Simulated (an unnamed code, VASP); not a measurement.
# CaSe: VASP beside the unnamed code

Aim: how closely do two programs agree when they are given the same cell, functional and k mesh? The cell is taken from a series of VASP runs on this material, whose earlier steps may have relaxed, scaled or displaced it; both programs get it as it stands.

Main program and level: unnamed code; plane waves, with VASP 6.6.1 beside it; relaxation of cell and atoms at LDA, relaxation of cell and atoms at PBE and relaxation of cell and atoms at PBEsol with D3(BJ).

## 1. The structure

It takes space group Fm-3m (No. 225, cubic). Conventional cell: a = 5.801 Å, b = 5.801 Å, c = 5.801 Å, α = 90.00°, β = 90.00°, γ = 90.00°. Se has 6 Ca at 2.90 Å nearest. Nearest to Ca lie 6 Se at 2.90 Å. Farther neighbours and most contacts between anions are not listed.

Structure file:

```xyz
2
Lattice="0.0000 2.9003 2.9003 2.9003 0.0000 2.9003 2.9003 2.9003 0.0000" Properties=species:S:1:pos:R:3 pbc="T T T"
Se    2.9003    2.9003    2.9003
Ca    0.0000    0.0000    0.0000
```

## 2. VASP: relaxation of cell and atoms, LDA

The relaxed volume is the usual yardstick between codes: its relative difference is about their pressure difference at one cell divided by the bulk modulus.

Lines of VASP's logs that name or quote its potential files are left out.

Input file INCAR:

```
SYSTEM = CaSe
PREC = Accurate
ENCUT = 450
EDIFF = 1E-06
NELM = 100
ISMEAR = 0
SIGMA = 0.03
LREAL = .FALSE.
ALGO = Normal
GGA = CA
NBANDS = 14
LORBIT = 11
LWAVE = .FALSE.
LCHARG = .FALSE.
KPAR = 4
IBRION = 2
NSW = 50
ISIF = 3
EDIFFG = -0.006
```

Input file POSCAR:

```
CaSe
1.0
    0.0000000000      2.9002784627      2.9002784627
    2.9002784627      0.0000000000      2.9002784627
    2.9002784627      2.9002784627      0.0000000000
Se Ca
1 1
Direct
    0.5000000000      0.5000000000      0.5000000000
    0.0000000000      0.0000000000      0.0000000000
```

Input file KPOINTS:

```
Automatic mesh
0
Gamma
6 6 6
0 0 0
```

The projector-augmented-wave data sets are Se and Ca_sv (LDA family, release 64).

The run is started by

```sh
mpirun -np 4 vasp_std
```

Numbers of over 12 decimals in the logs are rounded to 6 here.

Output:

```text
[banner, memory and clock lines left out]
running    4 mpi-ranks, on    1 nodes
 distrk:  each k-point on    1 cores,    4 groups
 distr:  one band on    1 cores,    1 groups

 POSCAR found type information on POSCAR SeCa
 POSCAR found :  2 types and       2 ions
 LDA part: xc-table for (Slater(with rela. corr.)+CA(PZ))
 , standard interpolation
 POSCAR, INCAR and KPOINTS ok, starting setup
 FFT: planning ... GRIDC
 FFT: planning ... GRID_SOFT
 FFT: planning ... GRID
 WAVECAR not read
 entering main loop
       N       E                     dE             d eps       ncg     rms          rms(c)
DAV:   1     0.977387106293E+02    0.97739E+02   -0.70331E+03   448   0.952E+02
DAV:   2    -0.649079524313E+01   -0.10423E+03   -0.99804E+02   556   0.246E+02
DAV:   3    -0.105846011399E+02   -0.40938E+01   -0.40615E+01   606   0.469E+01
DAV:   4    -0.107745227665E+02   -0.18992E+00   -0.18985E+00   612   0.890E+00
DAV:   5    -0.107760890772E+02   -0.15663E-02   -0.15663E-02   594   0.889E-01    0.441E+00
DAV:   6    -0.106144635772E+02    0.16163E+00   -0.21445E-01   532   0.243E+00    0.261E+00
DAV:   7    -0.105839012162E+02    0.30562E-01   -0.89824E-02   614   0.200E+00    0.767E-01
DAV:   8    -0.105821501700E+02    0.17510E-02   -0.75127E-03   556   0.752E-01    0.812E-02
DAV:   9    -0.105821063338E+02    0.43836E-04   -0.47713E-04   548   0.234E-01    0.467E-02
DAV:  10    -0.105821187989E+02   -0.12465E-04   -0.75855E-05   590   0.562E-02    0.168E-02
DAV:  11    -0.105821206253E+02   -0.18264E-05   -0.11628E-05   502   0.369E-02    0.474E-03
DAV:  12    -0.105821205885E+02    0.36819E-07   -0.36923E-07   308   0.683E-03
   1 F= -.10582121E+02 E0= -.10582121E+02  d E =-.105821E+02
 curvature:   0.00 expect dE= 0.000E+00 dE for cont linesearch  0.000E+00
 trial: gam= 0.00000 g(F)=  0.366E-63 g(S)=  0.421E-06 ort = 0.000E+00 (trialstep = 0.100E+01)
 search vector abs. value=  0.421E-06
 reached required accuracy - stopping structural energy minimisation
```

From OUTCAR (step 2):

```text
ion  position               nearest neighbor table
   1  0.500  0.500  0.500-   2 2.90   2 2.90   2 2.90   2 2.90   2 2.90   2 2.90
   2  0.000  0.000  0.000-   1 2.90   1 2.90   1 2.90   1 2.90   1 2.90   1 2.90

  LATTYP: Found a face centered cubic cell.
 ALAT       =     5.8005569254

 Subroutine GETGRP returns: Found 48 space group operations
 (whereof 48 operations were pure point group operations)

The static configuration has the point symmetry O_h .

 Found     16 irreducible k-points:

   k-points           NKPTS =     16   k-points in BZ     NKDIM =     16   number of bands    NBANDS=     14

   dimension x,y,z NGX =    28 NGY =   28 NGZ =   28
   dimension x,y,z NGXF=    56 NGYF=   56 NGZF=   56

   ENCUT  =  450.0 eV  33.07 Ry    5.75 a.u.   7.09  7.09  7.09*2*pi/ulx,y,z

   NELECT =      16.0000    total number of electrons

 k-points in reciprocal lattice and weights: Automatic mesh
   0.00000000  0.00000000  0.00000000       0.005
   0.16666667  0.00000000  0.00000000       0.037
   0.33333333  0.00000000  0.00000000       0.037
   0.50000000  0.00000000  0.00000000       0.019
   0.16666667  0.16666667  0.00000000       0.028
   0.33333333  0.16666667  0.00000000       0.111
   0.50000000  0.16666667  0.00000000       0.111
  -0.33333333  0.16666667  0.00000000       0.111
  -0.16666667  0.16666667  0.00000000       0.056
[...]
-0.33333333  0.33333333  0.16666667       0.111
  -0.33333333  0.50000000  0.16666667       0.056

 average (electrostatic) potential at core
       1 -59.9930       2 -45.2828

 E-fermi :   2.9527

 k-point     1 :       0.0000    0.0000    0.0000
  band No.  band energies     occupation
    ...
      4     -17.6341      2.00000
      5      -9.2696      2.00000
      6       2.7812      2.00000
      7       2.7812      2.00000
      8       2.7812      2.00000
      9       6.2123      0.00000
     10       6.2923      0.00000
     11       6.2923      0.00000
     12       6.2923      0.00000
     13       6.9629      0.00000
    ...

 k-point     2 :       0.1667    0.0000    0.0000
  band No.  band energies     occupation
    ...
      4     -17.6366      2.00000
      5      -9.0801      2.00000
      6       1.4851      2.00000
      7       2.3265      2.00000
      8       2.3265      2.00000
      9       6.2775      0.00000
     10       6.6818      0.00000
     11       6.6818      0.00000
     12       7.7215      0.00000
     13       7.7454      0.00000
    ...

 k-point     3 :       0.3333    0.0000    0.0000
  band No.  band energies     occupation
    ...
      4     -17.6417      2.00000
      5      -8.6678      2.00000
      6      -0.1380      2.00000
      7       1.6760      2.00000
      8       1.6760      2.00000
      9       6.6147      0.00000
     10       7.5770      0.00000
     11       7.5770      0.00000
     12       9.0008      0.00000
     13       9.3464      0.00000
    ...

  Total        0.0024125      0.0024125      0.0024125      0.0000000      0.0000000      0.0000000
  in kB        0.0792173      0.0792173      0.0792173      0.0000000      0.0000000      0.0000000
  external PRESSURE =       0.0792173 kB  Pullay stress =       0.0000000 kB

  energy-cutoff  :      450.00
  volume of cell :       48.79
      direct lattice vectors                 reciprocal lattice vectors
     0.000000000  2.900278463  2.900278463    -0.172397239  0.172397239  0.172397239
     2.900278463  0.000000000  2.900278463     0.172397239 -0.172397239  0.172397239
     2.900278463  2.900278463  0.000000000     0.172397239  0.172397239 -0.172397239

 POSITION                                       TOTAL-FORCE (eV/Angst)
 -----------------------------------------------------------------------------------
      2.90028      2.90028      2.90028         0.000000      0.000000      0.000000
      0.00000      0.00000      0.00000        -0.000000      0.000000     -0.000000
 -----------------------------------------------------------------------------------
    total drift:                                0.000000      0.000000      0.000000

  FREE ENERGIE OF THE ION-ELECTRON SYSTEM (eV)
  ---------------------------------------------------
  free  energy   TOTEN  =       -10.5821205885 eV

  energy  without entropy=      -10.5821205885  energy(sigma->0) =      -10.58212059

 reached required accuracy - stopping structural energy minimisation

 total charge
# of ion       s       p       d       tot
------------------------------------------
    1        1.436   2.505   0.006   3.948
    2        2.037   5.850   0.275   8.162
--------------------------------------------------
tot          3.473   8.355   0.281  12.110

[... 3 further parts left out ...]
```

CONTCAR:

```
CaSe
   1.00000000000000
     0.0000000000000000    2.9002784626999998    2.9002784626999998
     2.9002784626999998    0.0000000000000000    2.9002784626999998
     2.9002784626999998    2.9002784626999998    0.0000000000000000
  Se              Ca
     1     1
Direct
     0.5000000000000000    0.5000000000000000    0.5000000000000000
     0.0000000000000000    0.0000000000000000    0.0000000000000000
```

## 3. The unnamed code: relaxation of cell and atoms, LDA

The unnamed code runs on its default PAW (the set named soft_2) files.

The same cell, functional (in two slightly different forms), mesh and smearing now go to the unnamed code, which takes its cutoff from its data sets.

Input file input.yaml:

```yaml
crystal:
  lattice:
    - [0.0, 2.9002784627, 2.9002784627]
    - [2.9002784627, 0.0, 2.9002784627]
    - [2.9002784627, 2.9002784627, 0.0]
  atoms:
    - { symbol: Se, position: [0.5, 0.5, 0.5] }
    - { symbol: Ca, position: [0.0, 0.0, 0.0] }
hamiltonian:
  xc: lda
  pseudopotentials: { kind: paw }
kpoints:
  mp_grid: { grid: [6, 6, 6] }
scf:
  occupations: { method: gaussian, width: 0.03 }
relax:
  f_tol: 0.01
  max_steps: 60
  cell: { stress_tol: 0.05 }
output:
  forces: true
  stress: true
```

The run is started by

```sh
dft run input.yaml --threads 4 --pin off --max-ram 9216MiB --backend cpu --events-out ev --progress --plain --runs-dir out
```

Output:

```text
Engine: dft, aarch64-unknown-linux-gnu
Pseudopotentials: kind: paw
Pseudopotential: Se, paw, valence charge 16, recommended cutoff 420 eV (normal), Se.paw
Pseudopotential: Ca, paw, valence charge 10, recommended cutoff 420 eV (normal), Ca.paw
Functional definition: SPW92
  exchange = slater_x
  correlation = pw_c
Crystal: 2 atoms, lattice volume = 48.792 Å³
Basis set: ecut = 420 eV, 941 PW (Γ)
Bands: 17, of which v1, the nominal top of the filled ones, is band 13 counted from 1 (12 counted from 0)
Symmetry: 48 space group operations
Space group: Fm-3m (ITA 225), of the structure as read, at distance tolerance 3.7e-5 Å
k-points: 16 of 216
Non-local potential: Se, projectors of the file, l = 0: 2, l = 1: 2, l = 2: 3, l = 3: 1
Non-local potential: Ca, projectors of the file, l = 0: 3, l = 1: 2, l = 2: 2
PAW form: soft (Blöchl's): semilocal exchange-correlation on the pseudo side does not see the compensation charge
PAW frozen core: Se, regenerated for the run's functional, and the local potential with it (the file was generated under x = pbe(κ = 0.804, μ = 0.219515), c = pbe(β = 0.066725))
PAW frozen core: Ca, regenerated for the run's functional, and the local potential with it (the file was generated under x = pbe(κ = 0.804, μ = 0.219515), c = pbe(β = 0.066725))
PAW one-centre angular grid: Se, 590 points (default); XC on 64 Gauss nodes
PAW one-centre angular grid: Ca, 110 points (default); XC on 64 Gauss nodes
Initial density: superposition of atomic densities (neutral atoms: chi_scale 0, normalization atom), corrected by the library's trained network
Initial wavefunctions: pseudopotential atomic-orbital guess
Functional: x = slater, c = lda
SCF iter   1: F=—  HF=-7160.091666 eV  |F-HF|=—  |Δ(HF+E_count)|=         —  Δρ=4.87e-3  dr2=5.56e-3  ethr=1.77e-3  ⟨swp⟩=6.8  Hψ=1556  notcnv=0
preconditioner: auto → none  [insulator: Δε(μ)=1.718 eV  Ē_g=9.047 eV  σ=0.030 eV  W_gap=1.00  n_scr=14 (ndim 8)  ℏωp=15.0 eV  f_vac=0.000  D(μ)=0.00/eV (n_scr^D=0)  ε∞_Penn≈3.8]
SCF iter   2: F=—  HF=-7160.090547 eV  |F-HF|=—  |Δ(HF+E_count)|=   1.12e-3  Δρ=2.28e-3  dr2=1.25e-3  ethr=2.14e-5  ⟨swp⟩=2.8  Hψ=584  notcnv=0
SCF iter   3: F=—  HF=-7160.090523 eV  |F-HF|=—  |Δ(HF+E_count)|=   2.40e-5  Δρ=7.42e-4  dr2=3.22e-4  ethr=4.79e-6  ⟨swp⟩=2.0  Hψ=376  notcnv=0
SCF iter   4: F=—  HF=-7160.090402 eV  |F-HF|=—  |Δ(HF+E_count)|=   1.22e-4  Δρ=1.52e-4  dr2=3.91e-6  ethr=1.24e-6  ⟨swp⟩=3.0  Hψ=501  notcnv=0
SCF iter   5: F=—  HF=-7160.090403 eV  |F-HF|=—  |Δ(HF+E_count)|=   1.49e-6  Δρ=1.42e-5  dr2=2.98e-8  ethr=1.51e-8  ⟨swp⟩=1.1  Hψ=274  notcnv=0
SCF iter   6: F=-7160.090403 eV  HF=-7160.090403 eV  |F-HF|=1.35e-9  |Δ(HF+E_count)|=   1.37e-9  Δρ=3.39e-6  dr2=2.92e-9  ethr=1.15e-10  ⟨swp⟩=2.1  Hψ=950  notcnv=0
SCF 1 converged in 6 iterations: F = -7160.090403 eV  dr2 = 2.92e-9
  greatest PAW one-centre occupation: 1.000 electrons in one spin orbital (limit 2), on the Se atom at site 0 (counted from 0), in its partial waves of l = 2
relax step   1: F+E_penalty+E_count = -7160.09040324 eV  Δ(F+E_penalty+E_count) = +0.000e0 eV  max|allowed force component| = 1.019e-29 eV/Å  Δτ_max = 0.0000 Å  P = -0.264 GPa  Ω = 48.792 Å³  (6 SCF iters, dr2 threshold 1.00e-7 eV, accepted)
[...]
relax step   2: F+E_penalty+E_count = -7160.09057273 eV  Δ(F+E_penalty+E_count) = -1.695e-4 eV  max|allowed force component| = 7.757e-30 eV/Å  Δτ_max = 0.0000 Å  P = +0.141 GPa  Ω = 48.448 Å³  energy of the carried Pulay correction = +3.465e-5 eV  (4 SCF iters, dr2 threshold 1.74e-7 eV, accepted)
[...]
relax step   3: F+E_penalty+E_count = -7160.09061251 eV  Δ(F+E_penalty+E_count) = -3.979e-5 eV  max|allowed force component| = 3.813e-30 eV/Å  Δτ_max = 0.0000 Å  P = -0.001 GPa  Ω = 48.567 Å³  energy of the carried Pulay correction = +2.263e-5 eV  (4 SCF iters, dr2 threshold 4.94e-8 eV, accepted)
[...]
relax step   4: F+E_penalty+E_count = -7160.09058932 eV  Δ(F+E_penalty+E_count) = +2.319e-5 eV  max|allowed force component| = 5.193e-30 eV/Å  Δτ_max = 0.0000 Å  P = -0.001 GPa  Ω = 48.567 Å³  stress off target by 1.07e-3 GPa  SCF on the basis re-selected at this cell (its energy is not comparable with the rows above)  (4 SCF iters)
basis re-selected at this cell: Δ(F+E_penalty+E_count) = +2.319e-5 eV, ΔP = -0.000 GPa vs the last step (what re-selecting the basis moved, of the pressure what is left beyond the Pulay correction that the steps carried, after the strain that the cell walked since its last selection, with what the two solves' SCF thresholds leave and, on support functions, any second-order correction that the steps lacked; it is no m [...]
SCF converged after 4 iterations
Free energy (F): -7160.090589 eV
Harris-Foulkes:  -7160.090589 eV  (|F-HF|=1.82e-12)
Internal energy: -7160.090589 eV  (E = F + TS)
E sigma→0 (E₀):  -7160.090589 eV
Fermi energy:    8.423470 eV
--- Per-component energies (eV) ---
  E_band       = -499.573110
  E_kinetic    = 400.146618
  E_local      = -3132.621065  (includes V_loc(G=0)·N_el)
  E_nonlocal   = -523.295983
  E_hartree    = 1439.363341
  E_xc         = -241.110835
  E_vxc        = -271.503984  (∫ρ·V_xc dr)
  E_paw        = -2642.496351  (= ΣΔE_a)
  E_vpaw       = 148.975193  (= ΣTr[D̂ρ^β])
  E_aug_tail   = -0.000622  (compensation charges beyond the density's cutoff)
  E_ewald      = -2462.576221
  E_core_change = 2.500528  (= ΣΔE_core)
  E_smearing   = -0.000000  (= −TS)
  E_closure    = -0.000000  (closes the sum)
  Σ components = -7160.090589   (vs F -7160.090589, Δ=0.00e0)
--- Forces (eV/Å), atoms counted from 1 ---
  atom   1  Se     0.00000000    -0.00000000     0.00000000
  atom   2  Ca    -0.00000000     0.00000000     0.00000000
  max |Σ_I F_I| component: 7.49e-30 eV/Å
--- Stress (GPa, compression-positive) ---
       -0.001075      -0.000000      -0.000000
       -0.000000      -0.001075      -0.000000
       -0.000000      -0.000000      -0.001075
  P = ⅓ Tr σ = -0.0011 GPa (-0.011 kbar)
--- Relaxed structure (3 steps of the walk, 3 accepted, 1 SCFs on fresh bases) ---
  F+E_penalty+E_count = -7160.09058932 eV   max|allowed force component| = 5.193e-30 eV/Å   (the final SCF, on the basis selected at the relaxed cell)
  cell:  # Å, volume = 48.5669 Å³
    - [0, 2.895811, 2.895811]
    - [2.895811, 0, 2.895811]
    - [2.895811, 2.895811, 0]
  atoms:
    - { symbol: Se, position: [0.5, 0.5, 0.5] }
    - { symbol: Ca, position: [0, 0, 0] }
```

Wall time 1.2 s (4 threads of Arm Neoverse V2, shared host); peak memory 0.31 GiB.

## 4. Comparison

Known differences besides the potentials themselves: the two LDA forms differ slightly; both relaxations stop at a tolerance, which leaves soft axes loose, and VASP keeps its plane-wave basis; the data sets hold 26 valence electrons in the unnamed code (default PAW (the set named soft_2) files) and 16 in VASP; the cutoff is 420 eV in the unnamed code and 450 eV in VASP; VASP's log shows a relativistic correction to its local exchange, the unnamed code's none; the unnamed code adds a Pulay correction to the stress that steers its cell, VASP none. Total energies have different zeros and are not compared.

Both answers:

```csv
quantity,unnamed code,VASP,difference
volume (Å³),48.57,48.79,-0.46 %
"edge a after relaxation, in the typed setting (Å)",4.095,4.102,-0.15 %
```

The walks stopped with 0.00 GPa left in the unnamed code and 0.01 GPa in VASP; each walk ends within a tolerance, so the volume difference is uncertain by about these residues over the bulk modulus, most in soft cells.

## 5. The unnamed code: relaxation of cell and atoms, PBE

The relaxed volume is the usual yardstick between codes: its relative difference is about their pressure difference at one cell divided by the bulk modulus. The cell compared in this pair holds 53.21 Å³, against 48.79 Å³ for the pair before.

The cell is taken from a series of VASP runs on this material, whose earlier steps may have relaxed, scaled or displaced it; both programs get it as it stands.

input.yaml, the sections that differ from step 3:

```yaml
crystal:
  lattice:
    - [0.0, 2.9852692303, 2.9852692303]
    - [2.9852692303, 0.0, 2.9852692303]
    - [2.9852692303, 2.9852692303, 0.0]
  atoms:
    - { symbol: Se, position: [0.5, 0.5, 0.5] }
    - { symbol: Ca, position: [0.0, 0.0, 0.0] }
hamiltonian:
  xc: pbe
  pseudopotentials: { kind: paw }
# kpoints, scf, relax, output: as in step 3
```

Output:

```text
[...]
Crystal: 2 atoms, lattice volume = 53.208 Å³
Basis set: ecut = 420 eV, 1037 PW (Γ), exchange–correlation on 60×60×60 points (8 copies of the dense FFT grid, shifted against one another)
Bands: 17, of which v1, the nominal top of the filled ones, is band 13 counted from 1 (12 counted from 0)
Symmetry: 48 space group operations
[...]
k-points: 16 of 216
[...]
-0.000957      -0.000000      -0.000000
       -0.000000      -0.000957      -0.000000
       -0.000000      -0.000000      -0.000957
  P = ⅓ Tr σ = -0.0010 GPa (-0.010 kbar)
--- Relaxed structure (3 steps of the walk, 3 accepted, 1 SCFs on fresh bases) ---
[...]
cell:  # Å, volume = 52.8869 Å³
    - [0, 2.979245, 2.979245]
    - [2.979245, 0, 2.979245]
    - [2.979245, 2.979245, 0]
  atoms:
    - { symbol: Se, position: [0.5, 0.5, 0.5] }
    - { symbol: Ca, position: [0, 0, 0] }
[key lines of the parts left out:]
SCF converged after 4 iterations
Free energy (F): -7290.002251 eV
Fermi energy:    7.869802 eV
```

Run time: 1.3 s. Hardware: 4 threads; peak memory 0.32 GiB; 3.5 s of CPU time.

[end of part 1 of 2]

[Lines on the potential files, build, host, timing and source positions are cut from VASP's logs without a mark.]

[Logs are printed without paths, hosts, clocks, repeated set-up lines and the standing remarks that a program may print on its own settings, such as how far it seeks lower states.]

[Hosts, paths, dates, database ids (printed as entryN), source tags and the programs' standing remarks are cut or masked in the printed files.]
